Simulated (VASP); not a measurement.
# CeO2 (Fm-3m) in VASP: a series of runs

The runs below take CeO2 through single point, with PBE, revPBE+D3(BJ).

Everything below comes from runs of VASP 6.6.1. Logs are shortened: lines on timing, memory, paths and dates and some standing lists are left out, and cuts for length are marked.

### Step 1. The structure

It takes space group Fm-3m (No. 225, cubic). Conventional cell: a = 5.407 Å, b = 5.407 Å, c = 5.407 Å, α = 90.00°, β = 90.00°, γ = 90.00°. Around Ce (site symmetry m-3m) lie 8 O at 2.34 Å. O (site symmetry -43m) has 4 Ce at 2.34 Å as nearest neighbours.

### Step 2. Single point, PBE

File INCAR:

```
SYSTEM = CeO2
PREC = Accurate
ENCUT = 520
EDIFF = 1E-7
ISMEAR = -1
SIGMA = 0.05
LREAL = .False.
LASPH = .True.
NELM = 60
ALGO = Normal
ISIF = 2
LWAVE = .False.
LCHARG = .False.
GGA = PE
NBANDS = 19
```

File KPOINTS:

```
Automatic mesh
0
Gamma
  9 9 9
  0 0 0
```

File POSCAR:

```
CeO2
1.0
    0.0000000000      2.7036500000      2.7036500000
    2.7036500000      0.0000000000      2.7036500000
    2.7036500000      2.7036500000      0.0000000000
Ce O
1 2
Direct
    0.0000000000      0.0000000000      0.0000000000
    0.7500000000      0.7500000000      0.7500000000
    0.2500000000      0.2500000000      0.2500000000
```

Potentials or basis: VASP PAW PBE potentials, release 64 (Ce, O).

Run with:

```bash
$ cat potpaw_PBE.64/Ce/POTCAR potpaw_PBE.64/O/POTCAR > POTCAR
$ mpirun -np 1 vasp_std > vasp.out
```

OUTCAR:

```text
SYSTEM = CeO2
   PREC = Accurate
   ENCUT = 520
   EDIFF = 1E-7
   ISMEAR = -1
   LREAL = .False.
   LASPH = .True.
   NELM = 60
   ISIF = 2
   GGA = PE

 ion  position               nearest neighbor table
   1  0.000  0.000  0.000-   2 2.34   2 2.34   2 2.34   2 2.34   3 2.34   3 2.34   3 2.34   3 2.34

   2  0.750  0.750  0.750-   1 2.34   1 2.34   1 2.34   1 2.34
   3  0.250  0.250  0.250-   1 2.34   1 2.34   1 2.34   1 2.34

  LATTYP: Found a face centered cubic cell.
 ALAT       =     5.4073000000

  Lattice vectors:

 A1 = (   0.0000000000,   2.7036500000,   2.7036500000)
 A2 = (   2.7036500000,   0.0000000000,   2.7036500000)
 A3 = (   2.7036500000,   2.7036500000,   0.0000000000)

Analysis of symmetry for initial positions (statically):
=====================================================================
 Subroutine PRICEL returns:
 Original cell was already a primitive cell.

 Routine SETGRP: Setting up the symmetry group for a
 face centered cubic supercell.

 Subroutine GETGRP returns: Found 48 space group operations
 (whereof 48 operations were pure point group operations)
 out of a pool of 48 trial point group operations.

The static configuration has the point symmetry O_h .

Analysis of symmetry for dynamics (positions and initial velocities):
=====================================================================
 Subroutine PRICEL returns:
 Original cell was already a primitive cell.

 Routine SETGRP: Setting up the symmetry group for a
 face centered cubic supercell.

 Subroutine GETGRP returns: Found 48 space group operations
 (whereof 48 operations were pure point group operations)
 out of a pool of 48 trial point group operations.

The dynamic configuration has the point symmetry O_h .

 Subroutine INISYM returns: Found 48 space group operations
 (whereof 48 operations are pure point group operations),
 and found     1 'primitive' translations

----------------------------------------------------------------------------------------

                                     Primitive cell

  volume of cell :      39.5259

  direct lattice vectors                    reciprocal lattice vectors
     0.000000000  2.703650000  2.703650000    -0.184935180  0.184935180  0.184935180
     2.703650000  0.000000000  2.703650000     0.184935180 -0.184935180  0.184935180
     2.703650000  2.703650000  0.000000000     0.184935180  0.184935180 -0.184935180

  length of vectors
     3.823538498  3.823538498  3.823538498     0.320317128  0.320317128  0.320317128

  position of ions in fractional coordinates (direct lattice)
[... 78 lines left out ...]
   LASPH  =      T    aspherical Exc in radial PAW
   ENCUT  =  520.0 eV  38.22 Ry    6.18 a.u.   7.11  7.11  7.11*2*pi/ulx,y,z
   NELM   =     60;   NELMIN=  2; NELMDL= -5     # of ELM steps
   EDIFF  = 0.1E-06   stopping-criterion for ELM
   LREAL  =      F    real-space projection
   EDIFFG = 0.1E-05   stopping-criterion for IOM
   NSW    =      0    number of steps for IOM
   IBRION =     -1    ionic relax: 0-MD 1-quasi-New 2-CG
   NFREE  =      0    steps in history (QN), initial steepest desc. (CG)
   ISIF   =      2    stress and relaxation
   ISYM   =      2    0-nonsym 1-usesym 2-fastsym
   POTIM  = 0.5000    time-step for ionic-motion
   TEBEG  =    0.0;   TEEND  =   0.0 temperature during run
   PSTRESS=    0.0 pullay stress
   NELECT =      24.0000    total number of electrons
   NUPDOWN=      -1.0000    fix difference up-down
   EMIN   =  10.00;   EMAX   =-10.00  energy-range for DOS
   EFERMI =   0.00;   METHOD = LEGACY
   ISMEAR =    -1;   SIGMA  =   0.05  broadening in eV -4-tet -1-fermi 0-gaus
   EFERMI_NEDOS =   21; number of points for ismear=-14 and -15
   IALGO  =     38    algorithm
   IMIX   =      4    mixing-type and parameters
     AMIX     =   0.40;   BMIX     =  1.00
     AMIX_MAG =   1.60;   BMIX_MAG =  1.00
  volume/ion in A,a.u.               =      13.18        88.91
  Fermi-wavevector in a.u.,A,eV,Ry     =   1.386282  2.619692 26.147357  1.921777
  Thomas-Fermi vector in A             =   2.510612
   LORBIT       =      0    0 simple, 1 ext, 2 COOP (PROOUT), +10 PAW based schemes
   GGA     = PE    functional components
[... 5 lines left out ...]
 non-spin polarized calculation
  energy-cutoff  :      520.00
  volume of cell :       39.53
 maximum number of plane-waves:      1075
   NGX = 15   NGY = 15   NGZ = 15

 number of electron      23.9999995 magnetization

 Free energy of the ion-electron system (eV)
  ---------------------------------------------------
  ext. energy  EPLUGINS =         0.00000000
  ---------------------------------------------------
  free energy    TOTEN  =       -26.20573031 eV

  energy without entropy =      -26.20573031  energy(sigma->0) =      -26.20573031

 E-fermi :   6.3114     XC(G=0): -11.3371

 val. band max:        5.3248469716   @ k =  -0.3333   0.2222   0.0000
 cond. band min:       7.3444770365   @ k =  -0.4444   0.1111   0.0000
 fundamental gap:      2.0196300649
 Fermi energy:         6.3114231481

 k-point     1 :       0.0000    0.0000    0.0000
  band No.  band energies     occupation
      1     -27.0489      2.00000
      2     -10.9713      2.00000
      3     -10.0256      2.00000
      4      -9.1919      2.00000
      5      -9.1919      2.00000
      6      -9.1919      2.00000
[... 505 lines left out ...]
      6      -6.1202      2.00000
[... 11 lines left out ...]
     18       7.9735      0.00000
     19       8.5365      0.00000

 [... further k-points ...]

------------------------ aborting loop because EDIFF is reached ----------------------------------------

  FORCE on cell =-STRESS in cart. coord.  units (eV):
  Direction    XX          YY          ZZ          XY          YZ          ZX
  --------------------------------------------------------------------------------------
  -------------------------------------------------------------------------------------
  Total        1.4329461      1.4329461      1.4329461      0.0000000      0.0000000      0.0000000
  in kB       58.0843366     58.0843366     58.0843366      0.0000000      0.0000000      0.0000000
  external PRESSURE =      58.0843366 kB  Pullay stress =       0.0000000 kB

 VOLUME and BASIS-vectors are now :
 -----------------------------------------------------------------------------
  energy-cutoff  :      520.00
  volume of cell :       39.53
      direct lattice vectors                 reciprocal lattice vectors
     0.000000000  2.703650000  2.703650000    -0.184935180  0.184935180  0.184935180
     2.703650000  0.000000000  2.703650000     0.184935180 -0.184935180  0.184935180
     2.703650000  2.703650000  0.000000000     0.184935180  0.184935180 -0.184935180

 POSITION                                       TOTAL-FORCE (eV/Angst)
 -----------------------------------------------------------------------------------
      0.00000      0.00000      0.00000         0.000000     -0.000000      0.000000
      4.05548      4.05548      4.05548        -0.000000     -0.000000     -0.000000
      1.35183      1.35183      1.35183         0.000000      0.000000      0.000000
 -----------------------------------------------------------------------------------
    total drift:                                0.000000      0.000000      0.000000

  FREE ENERGIE OF THE ION-ELECTRON SYSTEM (eV)
  ---------------------------------------------------
  free  energy   TOTEN  =       -26.2057303113 eV

  energy  without entropy=      -26.2057303101  energy(sigma->0) =      -26.20573031
```

Wall time 23 s (1 thread of Intel Xeon 6975P-C (Granite Rapids), shared host); peak memory 0.18 GiB.

What came out:

```yaml
Free_energy: -26.2057 eV
Pressure: 5.8 GPa
Band_gap_on_the_k_mesh: 2.02 eV, indirect (least direct gap 2.08 eV)
```

Caveat: spin-orbit coupling is left out, which moves the levels of the heavy elements; an odd mesh through Γ misses points on the zone boundary, where band edges often lie; without U or exact exchange the f levels are misplaced, which can shift volumes.

### Step 3. Single point, revPBE+D3(BJ), collinear spin, typed start

This run uses another cell than the first one, of 12.38 Å³/atom, 0.940 times its volume.

File INCAR:

```
SYSTEM = CeO2
ALGO = Normal
EDIFF = 1E-7
ENCUT = 520
GGA = RE
ISIF = 2
ISMEAR = -1
ISPIN = 2
IVDW = 12
LASPH = .TRUE.
LCHARG = .FALSE.
LMAXMIX = 6
LORBIT = 11
LREAL = .FALSE.
LWAVE = .FALSE.
MAGMOM = 1 0 0
NBANDS = 23
NELM = 150
PREC = Accurate
SIGMA = 0.05
```

File KPOINTS:

```
k-points
0
G
  9 9 9
  0 0 0
```

File POSCAR:

```
CeO2
1.0
    0.0000000000      2.6484579828      2.6484579828
    2.6484579828      0.0000000000      2.6484579828
    2.6484579828      2.6484579828      0.0000000000
Ce O
1 2
Direct
    0.0000000000      0.0000000000      0.0000000000
    0.7500000000      0.7500000000      0.7500000000
    0.2500000000      0.2500000000      0.2500000000
```

Potentials or basis: VASP PAW PBE potentials, release 64 (Ce, O).

Run with:

```bash
$ cat potpaw_PBE.64/Ce/POTCAR potpaw_PBE.64/O/POTCAR > POTCAR
$ mpirun -np 1 vasp_std > vasp.out
```

Wall time 68 s (1 thread of Intel Xeon Platinum 8488C (Sapphire Rapids), shared host); peak memory 0.22 GiB.

Results (log left out):

* Free energy: -26.3020 eV
* Pressure: 16.1 GPa
* Band gap on the k mesh: 2.21 eV, indirect (least direct gap 2.28 eV)
* Net moment: 0.00 μB per cell
* Valence electrons inside the program's atomic spheres: Ce 9.86; O 5.06
* Dispersion energy per atom: -0.490 eV

Levels at points of the mesh, in eV from the valence-band top:
Spin up:
| k point | band 10 | band 11 | band 12 | band 13 | band 14 | band 15 |
| --- | --- | --- | --- | --- | --- | --- |
| (0.00, 0.00, 0.00) | -0.69 | -0.69 | -0.69 | 2.57 | 2.57 | 2.57 |
Spin down:
```csv
k point,band 10,band 11,band 12,band 13,band 14,band 15
"(0.00, 0.00, 0.00)",-0.69,-0.69,-0.69,2.57,2.57,2.57
```

Caveat: the magnetic or orbital state may not be the lowest; so large a pressure means that the cell lies far from this level's equilibrium, or that cutoff or potentials fall short; the potentials were made for another functional, which shifts forces and pressure; spin-orbit coupling is left out, which moves the levels of the heavy elements; an odd mesh through Γ misses points on the zone boundary, where band edges often lie; without U or exact exchange the f levels are misplaced, which can shift volumes.
